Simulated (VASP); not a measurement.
# LiNbO3 (P1) in VASP: single point with r2SCAN

Aim: the single point of LiNbO3 with r2SCAN.

All numbers are computed with VASP 6.6.1; they aren't measurements. Logs are shortened: lines on timing, memory, paths and dates and some standing lists are left out, and cuts for length are marked.

## (1) The cell of the first run

The typed cell holds 20 atoms: a = 5.185 Å, b = 5.185 Å, c = 9.262 Å, α = 99.67°, β = 93.21°, γ = 60.00°.

## (2) Single point, r2SCAN (the part above a cut slid along it)

Contents of POSCAR:

```
LiNbO3
1.0
   -2.5923872641     -4.4901464543      0.0000000000
    2.5923872641     -4.4901464543      0.0000000000
   -1.0369549056      1.1973723878      9.1256423237
Li Nb O
4 4 12
Direct
    0.0000000000      0.1250000000      0.3125000000
    0.3000000000      0.6250000000      0.8125000000
    0.3500000000      0.3750000000      0.0625000000
    0.6500000000      0.8750000000      0.5625000000
   -0.3750000000      0.0000000000      0.9375000000
    0.3250000000      0.5000000000      0.4375000000
   -0.0250000000      0.2500000000      0.6875000000
    0.6750000000      0.7500000000      0.1875000000
    0.2715164544      0.2534835456      0.5625000000
    0.9715164544      0.7534835456      0.0625000000
    0.6500000000      0.4965164544      0.5625000000
    0.3500000000      0.9965164544      0.0625000000
    0.0284835456      0.8750000000      0.5625000000
    0.7284835456      0.3750000000      0.0625000000
   -0.3215164544      0.2465164544      0.8125000000
    0.3784835456      0.7465164544      0.3125000000
    0.3000000000      0.0034835456      0.8125000000
    0.0000000000      0.5034835456      0.3125000000
   -0.0784835456      0.6250000000      0.8125000000
    0.6215164544      0.1250000000      0.3125000000
```

Contents of INCAR.step1:

```
PREC = Accurate
ENCUT = 830
ISMEAR = 0
SIGMA = 0.05
LREAL = False
LASPH = True
NELM = 120
NBANDS = 84
GGA = PE
ALGO = Normal
EDIFF = 1E-5
LWAVE = True
LCHARG = False
GGA_COMPAT = False
KPAR = 4
```

Contents of INCAR.step2:

```
PREC = Accurate
ENCUT = 830
EDIFF = 1E-6
ISMEAR = 0
SIGMA = 0.05
LREAL = False
LASPH = True
NELM = 120
ALGO = Normal
ISIF = 2
LWAVE = False
LCHARG = False
METAGGA = R2SCAN
LMIXTAU = True
NBANDS = 84
ISTART = 1
GGA_COMPAT = False
KPAR = 4
```

Contents of KPOINTS:

```
regular mesh
0
Gamma
  5 5 3
```

Potentials or basis: VASP PAW PBE potentials, release 64 (Li_sv, Nb_sv, O).

Started as:

```console
> cat potpaw_PBE.64/Li_sv/POTCAR potpaw_PBE.64/Nb_sv/POTCAR potpaw_PBE.64/O/POTCAR > POTCAR
> cp INCAR.step1 INCAR
> mpirun -np 4 vasp_std > vasp.out
> cp INCAR.step2 INCAR
> mpirun -np 4 vasp_std > vasp.out
```

OUTCAR:

```text
PREC = Accurate
   ENCUT = 830
   EDIFF = 1E-6
   ISMEAR = 0
   LREAL = False
   LASPH = True
   NELM = 120
   ISIF = 2
   METAGGA = R2SCAN
   ISTART = 1

 ion  position               nearest neighbor table
   1  0.000  0.125  0.312-  18 1.96  20 1.96  16 1.96
   2  0.300  0.625  0.812-  17 1.96  19 1.96  15 1.96
   3  0.350  0.375  0.062-   5 1.95  12 1.96  14 1.96  10 1.96
   4  0.650  0.875  0.562-  11 1.96  13 1.96   9 1.96
   5  0.625  0.000  0.938-  12 1.90   3 1.95  15 1.98  17 1.98  19 1.98  10 2.04  14 2.37   8 2.78

   6  0.325  0.500  0.438-  16 1.98   9 1.98  11 1.98  18 1.98  20 1.98  13 1.98
   7  0.975  0.250  0.688-  17 1.98  11 1.98  15 1.98   9 1.98  19 1.98  13 1.98
   8  0.675  0.750  0.188-  12 1.98  18 1.98  16 1.98  10 1.98  14 1.98  20 1.98   5 2.78
   9  0.272  0.253  0.562-   4 1.96   6 1.98   7 1.98
  10  0.972  0.753  0.062-   3 1.96   8 1.98   5 2.04
  11  0.650  0.497  0.562-   4 1.96   6 1.98   7 1.98
  12  0.350  0.997  0.062-   5 1.90   3 1.96   8 1.98
  13  0.028  0.875  0.562-   4 1.96   7 1.98   6 1.98
  14  0.728  0.375  0.062-   3 1.96   8 1.98   5 2.37
  15  0.678  0.247  0.812-   2 1.96   5 1.98   7 1.98
  16  0.378  0.747  0.312-   1 1.96   6 1.98   8 1.98
  17  0.300  0.003  0.812-   2 1.96   5 1.98   7 1.98
  18  0.000  0.503  0.312-   1 1.96   6 1.98   8 1.98
  19  0.922  0.625  0.812-   2 1.96   7 1.98   5 1.98
  20  0.622  0.125  0.312-   1 1.96   8 1.98   6 1.98

  LATTYP: Found a triclinic cell.
 ALAT       =     5.1847745282
 B/A-ratio  =     2.6816471593
 C/A-ratio  =     1.0000000000
 COS(alpha) =     0.0372905136
 COS(beta)  =     0.5000000000
 COS(gamma) =     0.6712292457

  Lattice vectors:

 A1 = (  -2.5923872641,   4.4901464543,   0.0000000000)
 A2 = (  -8.8141166979,   5.6875188421,   9.1256423237)
 A3 = (   2.5923872641,   4.4901464543,   0.0000000000)

Analysis of symmetry for initial positions (statically):
=====================================================================
 Subroutine PRICEL returns:
 Original cell was already a primitive cell.

 Routine SETGRP: Setting up the symmetry group for a
 triclinic supercell.

 Subroutine GETGRP returns: Found  1 space group operations
 (whereof  1 operations were pure point group operations)
 out of a pool of  2 trial point group operations.

The static configuration has the point symmetry C_1 .

Analysis of symmetry for dynamics (positions and initial velocities):
=====================================================================
 Subroutine PRICEL returns:
 Original cell was already a primitive cell.

 Routine SETGRP: Setting up the symmetry group for a
 triclinic supercell.

 Subroutine GETGRP returns: Found  1 space group operations
 (whereof  1 operations were pure point group operations)
 out of a pool of  2 trial point group operations.

The dynamic configuration has the point symmetry C_1 .

 Subroutine INISYM returns: Found  1 space group operations
 (whereof  1 operations are pure point group operations),
 and found     1 'primitive' translations

----------------------------------------------------------------------------------------

                                     Primitive cell

  volume of cell :     212.4486

  direct lattice vectors                    reciprocal lattice vectors
    -2.592387264 -4.490146454  0.000000000    -0.192872418 -0.111354942 -0.007305422
     2.592387264 -4.490146454  0.000000000     0.192872418 -0.111354942  0.036527109
    -1.036954906  1.197372388  9.125642324     0.000000000  0.000000000  0.109581327

  length of vectors
     5.184774528  5.184774528  9.262090689     0.222829670  0.225685450  0.109581327

  position of ions in fractional coordinates (direct lattice)
     0.000000000  0.125000000  0.312500000
     0.300000000  0.625000000  0.812500000
     0.350000000  0.375000000  0.062500000
     0.650000000  0.875000000  0.562500000
     0.625000000  0.000000000  0.937500000
     0.325000000  0.500000000  0.437500000
[... 12 lines left out ...]
     0.921516454  0.625000000  0.812500000
     0.621516454  0.125000000  0.312500000

  ion indices of the primitive-cell ions
   primitive index   ion index
                 1           1
                 2           2
                 3           3
                 4           4
                 5           5
                 6           6
[... 12 lines left out ...]
                19          19
                20          20

----------------------------------------------------------------------------------------

 KPOINTS: regular mesh

Automatic generation of k-mesh.
 Grid dimensions read from file:
 generate k-points for:    5    5    3

 Generating k-lattice:

  Cartesian coordinates                     Fractional coordinates (reciprocal lattice)
    -0.038574484 -0.022270988 -0.001461084     0.200000000  0.000000000  0.000000000
     0.038574484 -0.022270988  0.007305422     0.000000000  0.200000000  0.000000000
     0.000000000  0.000000000  0.036527109     0.000000000  0.000000000  0.333333333

  Length of vectors
     0.044565934  0.045137090  0.036527109

  Shift w.r.t. Gamma in fractional coordinates (k-lattice)
     0.000000000  0.000000000  0.000000000

 Subroutine IBZKPT returns following result:
 ===========================================

 Found     38 irreducible k-points:

 Following reciprocal coordinates:
            Coordinates               Weight
  0.000000  0.000000  0.000000      1.000000
  0.200000 -0.000000 -0.000000      2.000000
  0.400000  0.000000 -0.000000      2.000000
 -0.000000  0.200000 -0.000000      2.000000
  0.200000  0.200000 -0.000000      2.000000
  0.400000  0.200000  0.000000      2.000000
[... 16 lines left out ...]
 -0.200000  0.200000  0.333333      2.000000
  0.000000  0.400000  0.333333      2.000000
 [... further k-points ...]
   k-points           NKPTS =     38   k-points in BZ     NKDIM =     38   number of bands    NBANDS=     84
   number of dos      NEDOS =    301   number of ions     NIONS =     20
   total plane-waves  NPLWV = 225000
   dimension x,y,z NGX =    50 NGY =   50 NGZ =   90
   dimension x,y,z NGXF=   100 NGYF=  100 NGZF=  180
   ions per type =               4   4  12
   NGX,Y,Z   is equivalent  to a cutoff of  16.03, 16.03, 16.15 a.u.
   NGXF,Y,Z  is equivalent  to a cutoff of  32.06, 32.06, 32.31 a.u.
 SYSTEM =  unknown system
   PREC   = accura    normal or accurate (medium, high low for compatibility)
   ISTART =      1    job   : 0-new  1-cont  2-samecut
   ICHARG =      0    charge: 1-file 2-atom 10-const
   ISPIN  =      1    spin polarized calculation?
   LNONCOLLINEAR =      F non collinear calculations
   LSORBIT =      F    spin-orbit coupling
   LASPH  =      T    aspherical Exc in radial PAW
   ENCUT  =  830.0 eV  61.00 Ry    7.81 a.u.  12.18 12.18 21.76*2*pi/ulx,y,z
   NELM   =    120;   NELMIN=  2; NELMDL=  0     # of ELM steps
   EDIFF  = 0.1E-05   stopping-criterion for ELM
   LREAL  =      F    real-space projection
   EDIFFG = 0.1E-04   stopping-criterion for IOM
   NSW    =      0    number of steps for IOM
   IBRION =     -1    ionic relax: 0-MD 1-quasi-New 2-CG
   NFREE  =      0    steps in history (QN), initial steepest desc. (CG)
   ISIF   =      2    stress and relaxation
   ISYM   =      2    0-nonsym 1-usesym 2-fastsym
   POTIM  = 0.5000    time-step for ionic-motion
   TEBEG  =    0.0;   TEEND  =   0.0 temperature during run
   PSTRESS=    0.0 pullay stress
   NELECT =     136.0000    total number of electrons
   NUPDOWN=      -1.0000    fix difference up-down
   EMIN   =  10.00;   EMAX   =-10.00  energy-range for DOS
   EFERMI =   0.00;   METHOD = LEGACY
   ISMEAR =     0;   SIGMA  =   0.05  broadening in eV -4-tet -1-fermi 0-gaus
   EFERMI_NEDOS =   21; number of points for ismear=-14 and -15
   IALGO  =     38    algorithm
   IMIX   =      4    mixing-type and parameters
     AMIX     =   0.40;   BMIX     =  1.00
     AMIX_MAG =   1.60;   BMIX_MAG =  1.00
  volume/ion in A,a.u.               =      10.62        71.68
  Fermi-wavevector in a.u.,A,eV,Ry     =   1.410923  2.666257 27.085153  1.990703
  Thomas-Fermi vector in A             =   2.532827
   LORBIT       =      0    0 simple, 1 ext, 2 COOP (PROOUT), +10 PAW based schemes
   METAGGA = R2SCAN    functional components
   LHFCALC =     F    Hartree Fock is set to
   AEXX    =    0.0000 exact exchange contribution
   IVDW    =     0    specifies the selected vdW correction
   LEPSILON=     F    determine dielectric tensor
   LRPA    =     F    only Hartree local field effects (RPA)
 non-spin polarized calculation
 Gauss-broadening in eV      SIGMA  =   0.05
  energy-cutoff  :      830.00
  volume of cell :      212.45
 maximum number of plane-waves:     11572
 NGX is ok and might be reduce to    50
   NGX = 25   NGY = 25   NGZ = 43

 number of electron     135.9999995 magnetization

 Free energy of the ion-electron system (eV)
  ---------------------------------------------------
  ext. energy  EPLUGINS =         0.00000000
  ---------------------------------------------------
  free energy    TOTEN  =      -230.50533970 eV

  energy without entropy =     -230.50533970  energy(sigma->0) =     -230.50533970

 E-fermi :   4.6099     XC(G=0): -11.4673

 val. band max:        4.2609594510   @ k =   0.0000   0.0000   0.0000
 cond. band min:       6.2212987298   @ k =   0.0000   0.4000   0.3333
 fundamental gap:      1.9603392789
 Fermi energy:         4.6099232278

 k-point     1 :       0.0000    0.0000    0.0000
  band No.  band energies     occupation
      1     -53.3487      2.00000
      2     -52.8743      2.00000
      3     -52.7034      2.00000
      4     -52.5007      2.00000
      5     -43.1352      2.00000
      6     -41.1092      2.00000
[... 72 lines left out ...]
     79       8.8710      0.00000
     80       9.1966      0.00000

 k-point     2 :       0.2000   -0.0000   -0.0000
  band No.  band energies     occupation
      1     -53.3487      2.00000
      2     -52.8743      2.00000
      3     -52.7034      2.00000
      4     -52.5007      2.00000
      5     -43.1353      2.00000
      6     -41.1092      2.00000
[... 1818 lines left out ...]
 k-point    24 :       0.0000    0.4000    0.3333
  band No.  band energies     occupation
      1     -53.3486      2.00000
      2     -52.8742      2.00000
      3     -52.7034      2.00000
      4     -52.5008      2.00000
      5     -43.1354      2.00000
      6     -41.1093      2.00000
[... 72 lines left out ...]
     79       8.7782      0.00000
     80       9.1706      0.00000

 [... further k-points ...]

 [bands above 80 left out]

------------------------ aborting loop because EDIFF is reached ----------------------------------------

  FORCE on cell =-STRESS in cart. coord.  units (eV):
  Direction    XX          YY          ZZ          XY          YZ          ZX
  --------------------------------------------------------------------------------------
  -------------------------------------------------------------------------------------
  Total        3.2403158     -8.4436903     16.4623026     -3.7673029      4.4168209      0.1814719
  in kB       24.4367864    -63.6779468    124.1501755    -28.4110510     33.3093802      1.3685673
  external PRESSURE =      28.3030050 kB  Pullay stress =       0.0000000 kB

 VOLUME and BASIS-vectors are now :
 -----------------------------------------------------------------------------
  energy-cutoff  :      830.00
  volume of cell :      212.45
      direct lattice vectors                 reciprocal lattice vectors
    -2.592387264 -4.490146454  0.000000000    -0.192872418 -0.111354942 -0.007305422
     2.592387264 -4.490146454  0.000000000     0.192872418 -0.111354942  0.036527109
    -1.036954906  1.197372388  9.125642324     0.000000000  0.000000000  0.109581327

 POSITION                                       TOTAL-FORCE (eV/Angst)
 -----------------------------------------------------------------------------------
      0.00000     -0.18709      2.85176         0.109686      0.013135     -0.231887
      0.00000     -3.18052      7.41458         0.229244     -0.183581     -0.350847
      0.00000     -3.18052      0.57035         4.977497     -0.857846      3.958322
      0.00000     -6.17395      5.13317         0.009589      0.009099     -0.052464
     -2.59239     -1.68380      8.55529        -6.049808     -2.671342     -6.547774
      0.00000     -3.18052      3.99247         0.048671     -0.085205     -0.590516
[... 12 lines left out ...]
     -1.61121     -5.97122      7.41458         1.240617      0.030531     -0.613567
     -1.61121     -2.97779      2.85176         0.312907     -0.066309      0.286166
 -----------------------------------------------------------------------------------
    total drift:                                0.059117      0.028673      0.004996

  FREE ENERGIE OF THE ION-ELECTRON SYSTEM (eV)
  ---------------------------------------------------
  free  energy   TOTEN  =      -230.5053396961 eV

  energy  without entropy=     -230.5053396961  energy(sigma->0) =     -230.50533970
```

It took 30 min on 4 MPI ranks of Intel Xeon 6975P-C (Granite Rapids), shared host; peak memory 1.2 GiB.

Results:

| Property | Result |
| --- | --- |
| Free energy | -230.5053 eV |
| Pressure | 2.8 GPa |
| Largest force | 9.306 eV/Å |
| Band gap on the k mesh | 1.96 eV (least direct gap 2.03 eV) |

Forces in eV/Å, atoms in the order of the input:
```
Li   0.110  0.013 -0.232
Li   0.229 -0.184 -0.351
Li   4.977 -0.858  3.958
Li   0.010  0.009 -0.052
Nb  -6.050 -2.671 -6.548
Nb   0.049 -0.085 -0.591
Nb  -0.121  0.233 -0.294
Nb  -3.509  2.941  2.071
O    0.093  0.195  0.263
O    1.495  0.728  0.510
O   -0.150 -0.069  0.168
O   -0.233 -2.120  1.060
O    0.179 -0.132  0.289
O    1.119  1.637  1.299
O    0.604  1.259 -0.833
O    0.218  0.262  0.310
O   -0.355 -0.768 -0.986
O   -0.220 -0.354  0.286
O    1.241  0.031 -0.614
O    0.313 -0.066  0.286
```

Stress tensor (GPa, compression positive):
```
 2.44 -2.84  0.14
-2.84 -6.37  3.33
 0.14  3.33 12.42
```

Caveat: the cell differs from its parent crystal (the part above a cut slid along it); the stress differs along the axes, from -6 to 12 GPa; the PAW data sets were made with another functional, which shifts forces and pressure a little. A k mesh can miss the band edges.
